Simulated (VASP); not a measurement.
# Rb2ScCuF6 (Fm-3m) in VASP: single point with PBE

Aim: the single point of Rb2ScCuF6 with PBE.

Everything below comes from runs of VASP 6.6.1. Logs are shortened: lines on timing, memory, paths and dates and some standing lists are left out, and cuts for length are marked.

## Step 1: The cell of the first run

Symmetry: Fm-3m, No. 225, cubic system. The conventional cell has a = 8.666 Å, b = 8.666 Å, c = 8.666 Å, α = 90.00°, β = 90.00°, γ = 90.00°. Rb (site symmetry -43m) has 12 F at 3.07 Å and 4 Sc at 3.75 Å and 4 Cu at 3.75 Å within 4.0 Å. Sc (site symmetry m-3m) has 6 F at 2.04 Å within 2.7 Å. Within 3.0 Å of Cu (site symmetry m-3m) lie 6 F at 2.29 Å. Within 2.7 Å of F (site symmetry 4mm) lie 1 Sc at 2.04 Å and 1 Cu at 2.29 Å.

## Step 2: Single point, PBE

Contents of INCAR:

```
SYSTEM = Rb2ScCuF6
  PREC = Accurate
  ENCUT = 520
  EDIFF = 1E-6
  ISMEAR = 0
  SIGMA = 0.01
  LREAL = .False.
  LASPH = .True.
  NELM = 80
  ALGO = Normal
  ISIF = 2
  LWAVE = .False.
  LCHARG = .True.
  GGA = PE
  LELF = .True.
  LVHAR = .True.
  NBANDS = 52
  LUSENCCL = .False.
```

Contents of KPOINTS:

```
regular mesh
0
Gamma
  4 4 4
  0 0 0
```

Contents of POSCAR:

```
Rb2ScCuF6
1.0
    0.0000000000      4.3327955954      4.3327955954
    4.3327955954      0.0000000000      4.3327955954
    4.3327955954      4.3327955954      0.0000000000
Rb Sc Cu F
2 1 1 6
Direct
    0.7500000000      0.7500000000      0.7500000000
    0.2500000000      0.2500000000      0.2500000000
    0.0000000000      0.0000000000      0.0000000000
    0.5000000000      0.5000000000      0.5000000000
    0.7641372500      0.2358627500      0.2358627500
    0.2358627500      0.2358627500      0.7641372500
    0.2358627500      0.7641372500      0.7641372500
    0.2358627500      0.7641372500      0.2358627500
    0.7641372500      0.2358627500      0.7641372500
    0.7641372500      0.7641372500      0.2358627500
```

Potentials or basis: VASP PAW PBE potentials, release 64 (Rb_sv, Sc_sv, Cu, F).

Launch:

```bash
> cat potpaw_PBE.64/Rb_sv/POTCAR potpaw_PBE.64/Sc_sv/POTCAR potpaw_PBE.64/Cu/POTCAR potpaw_PBE.64/F/POTCAR > POTCAR
> mpirun -np 1 vasp_std > vasp.out
```

OUTCAR:

```text
SYSTEM = Rb2ScCuF6
   PREC = Accurate
   ENCUT = 520
   EDIFF = 1E-6
   ISMEAR = 0
   LREAL = .False.
   LASPH = .True.
   NELM = 80
   ISIF = 2
   GGA = PE

 ion  position               nearest neighbor table
   1  0.750  0.750  0.750-   7 3.07   9 3.07  10 3.07   5 3.07   8 3.07  10 3.07   5 3.07   6 3.07
                             9 3.07   6 3.07   7 3.07   8 3.07   3 3.75   4 3.75   4 3.75   3 3.75
   2  0.250  0.250  0.250-   5 3.07   9 3.07  10 3.07   7 3.07   8 3.07  10 3.07   6 3.07   7 3.07
                             9 3.07   5 3.07   6 3.07   8 3.07   3 3.75   4 3.75   3 3.75   3 3.75
   3  0.000  0.000  0.000-   5 2.04   6 2.04   7 2.04   8 2.04   9 2.04  10 2.04   1 3.75   1 3.75
                             1 3.75   2 3.75   1 3.75   2 3.75   2 3.75   2 3.75
   4  0.500  0.500  0.500-   5 2.29   6 2.29   7 2.29   8 2.29   9 2.29  10 2.29   2 3.75   2 3.75
                             1 3.75   2 3.75   2 3.75   1 3.75   1 3.75   1 3.75
   5  0.764  0.236  0.236-   3 2.04   4 2.29   2 3.07   1 3.07   1 3.07   2 3.07
   6  0.236  0.236  0.764-   3 2.04   4 2.29   2 3.07   1 3.07   1 3.07   2 3.07
   7  0.236  0.764  0.764-   3 2.04   4 2.29   1 3.07   1 3.07   2 3.07   2 3.07
   8  0.236  0.764  0.236-   3 2.04   4 2.29   2 3.07   1 3.07   1 3.07   2 3.07
   9  0.764  0.236  0.764-   3 2.04   4 2.29   1 3.07   1 3.07   2 3.07   2 3.07
  10  0.764  0.764  0.236-   3 2.04   4 2.29   1 3.07   1 3.07   2 3.07   2 3.07

  LATTYP: Found a face centered cubic cell.
 ALAT       =     8.6655911908

  Lattice vectors:

 A1 = (   0.0000000000,   4.3327955954,   4.3327955954)
 A2 = (   4.3327955954,   0.0000000000,   4.3327955954)
 A3 = (   4.3327955954,   4.3327955954,   0.0000000000)

Analysis of symmetry for initial positions (statically):
=====================================================================
 Subroutine PRICEL returns:
 Original cell was already a primitive cell.

 Routine SETGRP: Setting up the symmetry group for a
 face centered cubic supercell.

 Subroutine GETGRP returns: Found 48 space group operations
 (whereof 48 operations were pure point group operations)
 out of a pool of 48 trial point group operations.

The static configuration has the point symmetry O_h .

Analysis of symmetry for dynamics (positions and initial velocities):
=====================================================================
 Subroutine PRICEL returns:
 Original cell was already a primitive cell.

 Routine SETGRP: Setting up the symmetry group for a
 face centered cubic supercell.

 Subroutine GETGRP returns: Found 48 space group operations
 (whereof 48 operations were pure point group operations)
 out of a pool of 48 trial point group operations.

The dynamic configuration has the point symmetry O_h .

 Subroutine INISYM returns: Found 48 space group operations
 (whereof 48 operations are pure point group operations),
 and found     1 'primitive' translations

----------------------------------------------------------------------------------------

                                     Primitive cell

  volume of cell :     162.6802

  direct lattice vectors                    reciprocal lattice vectors
     0.000000000  4.332795595  4.332795595    -0.115398936  0.115398936  0.115398936
     4.332795595  0.000000000  4.332795595     0.115398936 -0.115398936  0.115398936
     4.332795595  4.332795595  0.000000000     0.115398936  0.115398936 -0.115398936

  length of vectors
     6.127498294  6.127498294  6.127498294     0.199876820  0.199876820  0.199876820

  position of ions in fractional coordinates (direct lattice)
     0.750000000  0.750000000  0.750000000
     0.250000000  0.250000000  0.250000000
     0.000000000  0.000000000  0.000000000
     0.500000000  0.500000000  0.500000000
     0.764137250  0.235862750  0.235862750
     0.235862750  0.235862750  0.764137250
     0.235862750  0.764137250  0.764137250
     0.235862750  0.764137250  0.235862750
     0.764137250  0.235862750  0.764137250
     0.764137250  0.764137250  0.235862750

  ion indices of the primitive-cell ions
   primitive index   ion index
                 1           1
                 2           2
                 3           3
                 4           4
                 5           5
                 6           6
                 7           7
                 8           8
                 9           9
                10          10

----------------------------------------------------------------------------------------

 KPOINTS: regular mesh

Automatic generation of k-mesh.
 Grid dimensions read from file:
 generate k-points for:    4    4    4

 Generating k-lattice:

  Cartesian coordinates                     Fractional coordinates (reciprocal lattice)
    -0.028849734  0.028849734  0.028849734     0.250000000  0.000000000  0.000000000
     0.028849734 -0.028849734  0.028849734     0.000000000  0.250000000  0.000000000
     0.028849734  0.028849734 -0.028849734     0.000000000  0.000000000  0.250000000

  Length of vectors
     0.049969205  0.049969205  0.049969205

  Shift w.r.t. Gamma in fractional coordinates (k-lattice)
     0.000000000  0.000000000  0.000000000

 Subroutine IBZKPT returns following result:
 ===========================================

 Found      8 irreducible k-points:

 Following reciprocal coordinates:
            Coordinates               Weight
  0.000000  0.000000  0.000000      1.000000
  0.250000  0.000000  0.000000      8.000000
  0.500000  0.000000  0.000000      4.000000
  0.250000  0.250000  0.000000      6.000000
  0.500000  0.250000  0.000000     24.000000
 -0.250000  0.250000  0.000000     12.000000
  0.500000  0.500000  0.000000      3.000000
 -0.250000  0.500000  0.250000      6.000000
   k-points           NKPTS =      8   k-points in BZ     NKDIM =      8   number of bands    NBANDS=     52
   number of dos      NEDOS =    301   number of ions     NIONS =     10
   total plane-waves  NPLWV = 110592
   dimension x,y,z NGX =    48 NGY =   48 NGZ =   48
   dimension x,y,z NGXF=    96 NGYF=   96 NGZF=   96
   ions per type =               2   1   1   6
   NGX,Y,Z   is equivalent  to a cutoff of  13.02, 13.02, 13.02 a.u.
   NGXF,Y,Z  is equivalent  to a cutoff of  26.05, 26.05, 26.05 a.u.
 SYSTEM =  Rb2ScCuF6
   PREC   = accura    normal or accurate (medium, high low for compatibility)
   ISTART =      0    job   : 0-new  1-cont  2-samecut
   ICHARG =      2    charge: 1-file 2-atom 10-const
   ISPIN  =      1    spin polarized calculation?
   LNONCOLLINEAR =      F non collinear calculations
   LSORBIT =      F    spin-orbit coupling
   LASPH  =      T    aspherical Exc in radial PAW
   ENCUT  =  520.0 eV  38.22 Ry    6.18 a.u.  11.39 11.39 11.39*2*pi/ulx,y,z
   NELM   =     80;   NELMIN=  2; NELMDL= -5     # of ELM steps
   EDIFF  = 0.1E-05   stopping-criterion for ELM
   LREAL  =      F    real-space projection
   EDIFFG = 0.1E-04   stopping-criterion for IOM
   NSW    =      0    number of steps for IOM
   IBRION =     -1    ionic relax: 0-MD 1-quasi-New 2-CG
   NFREE  =      0    steps in history (QN), initial steepest desc. (CG)
   ISIF   =      2    stress and relaxation
   ISYM   =      2    0-nonsym 1-usesym 2-fastsym
   POTIM  = 0.5000    time-step for ionic-motion
   TEBEG  =    0.0;   TEEND  =   0.0 temperature during run
   PSTRESS=    0.0 pullay stress
   NELECT =      82.0000    total number of electrons
   NUPDOWN=      -1.0000    fix difference up-down
   EMIN   =  10.00;   EMAX   =-10.00  energy-range for DOS
   EFERMI =   0.00;   METHOD = LEGACY
   ISMEAR =     0;   SIGMA  =   0.01  broadening in eV -4-tet -1-fermi 0-gaus
   EFERMI_NEDOS =   21; number of points for ismear=-14 and -15
   IALGO  =     38    algorithm
   IMIX   =      4    mixing-type and parameters
     AMIX     =   0.40;   BMIX     =  1.00
     AMIX_MAG =   1.60;   BMIX_MAG =  1.00
  volume/ion in A,a.u.               =      16.27       109.78
  Fermi-wavevector in a.u.,A,eV,Ry     =   1.302870  2.462068 23.095502  1.697472
  Thomas-Fermi vector in A             =   2.433910
   LORBIT       =      0    0 simple, 1 ext, 2 COOP (PROOUT), +10 PAW based schemes
   GGA     = PE    functional components
   LHFCALC =     F    Hartree Fock is set to
   AEXX    =    0.0000 exact exchange contribution
   IVDW    =     0    specifies the selected vdW correction
   LEPSILON=     F    determine dielectric tensor
   LRPA    =     F    only Hartree local field effects (RPA)
 non-spin polarized calculation
 Gauss-broadening in eV      SIGMA  =   0.01
  energy-cutoff  :      520.00
  volume of cell :      162.68
 maximum number of plane-waves:      4398
 NGX is ok and might be reduce to    48
   NGX = 23   NGY = 23   NGZ = 23

 number of electron      82.0000025 magnetization

 Free energy of the ion-electron system (eV)
  ---------------------------------------------------
  ext. energy  EPLUGINS =         0.00000000
  ---------------------------------------------------
  free energy    TOTEN  =       -51.61228836 eV

  energy without entropy =      -51.61228836  energy(sigma->0) =      -51.61228836

 E-fermi :   2.5620     XC(G=0):  -9.1847

 val. band max:        2.4516758387   @ k =   0.5000   0.0000   0.0000
 cond. band min:       3.8915801934   @ k =   0.0000   0.0000   0.0000
 fundamental gap:      1.4399043547
 Fermi energy:         2.5619863459

 k-point     1 :       0.0000    0.0000    0.0000
  band No.  band energies     occupation
      1     -48.1264      2.00000
      2     -26.9813      2.00000
      3     -26.9813      2.00000
      4     -26.9813      2.00000
      5     -24.6405      2.00000
      6     -24.5781      2.00000
[... 44 lines left out ...]
     51       7.6221      0.00000
     52       7.6646      0.00000
[... 383 lines left out ...]
     51       8.7934      0.00000
     52       8.7936      0.00000

------------------------ aborting loop because EDIFF is reached ----------------------------------------

  FORCE on cell =-STRESS in cart. coord.  units (eV):
  Direction    XX          YY          ZZ          XY          YZ          ZX
  --------------------------------------------------------------------------------------
  -------------------------------------------------------------------------------------
  Total        0.0167940      0.0167940      0.0167940     -0.0000000      0.0000000     -0.0000000
  in kB        0.1653982      0.1653982      0.1653982     -0.0000000      0.0000000     -0.0000000
  external PRESSURE =       0.1653982 kB  Pullay stress =       0.0000000 kB

 VOLUME and BASIS-vectors are now :
 -----------------------------------------------------------------------------
  energy-cutoff  :      520.00
  volume of cell :      162.68
      direct lattice vectors                 reciprocal lattice vectors
     0.000000000  4.332795595  4.332795595    -0.115398936  0.115398936  0.115398936
     4.332795595  0.000000000  4.332795595     0.115398936 -0.115398936  0.115398936
     4.332795595  4.332795595  0.000000000     0.115398936  0.115398936 -0.115398936

 POSITION                                       TOTAL-FORCE (eV/Angst)
 -----------------------------------------------------------------------------------
      6.49919      6.49919      6.49919        -0.000000     -0.000000      0.000000
      2.16640      2.16640      2.16640        -0.000000      0.000000      0.000000
      0.00000      0.00000      0.00000        -0.000000      0.000000      0.000000
      4.33280      4.33280      4.33280        -0.000000      0.000000      0.000000
      2.04389      4.33280      4.33280        -0.007065      0.000000      0.000000
      4.33280      4.33280      2.04389        -0.000000      0.000000     -0.007065
      6.62170      4.33280      4.33280         0.007065      0.000000      0.000000
      4.33280      2.04389      4.33280        -0.000000     -0.007065      0.000000
      4.33280      6.62170      4.33280        -0.000000      0.007065      0.000000
      4.33280      4.33280      6.62170        -0.000000      0.000000      0.007065
 -----------------------------------------------------------------------------------
    total drift:                               -0.000000      0.000000      0.000000

  FREE ENERGIE OF THE ION-ELECTRON SYSTEM (eV)
  ---------------------------------------------------
  free  energy   TOTEN  =       -51.6122883576 eV

  energy  without entropy=      -51.6122883576  energy(sigma->0) =      -51.61228836
```

Run time: 59 s. Hardware: 1 × NVIDIA H100 80GB with 1 thread of AMD EPYC 7R13 (Zen 3), shared host; peak memory 1.4 GiB.

Results:

| Quantity | Value |
| --- | --- |
| Free energy | -51.6123 eV |
| Pressure | 0.0 GPa |
| Largest force | 0.007 eV/Å |
| Band gap on the k mesh | 1.44 eV (least direct gap 1.57 eV) |

Forces in eV/Å, atoms in the order of the input:
```
Rb   0.000  0.000  0.000
Rb   0.000  0.000  0.000
Sc   0.000  0.000  0.000
Cu   0.000  0.000  0.000
F   -0.007  0.000  0.000
F    0.000  0.000 -0.007
F    0.007  0.000  0.000
F    0.000 -0.007  0.000
F    0.000  0.007  0.000
F    0.000  0.000  0.007
```

A k mesh can miss the band edges.
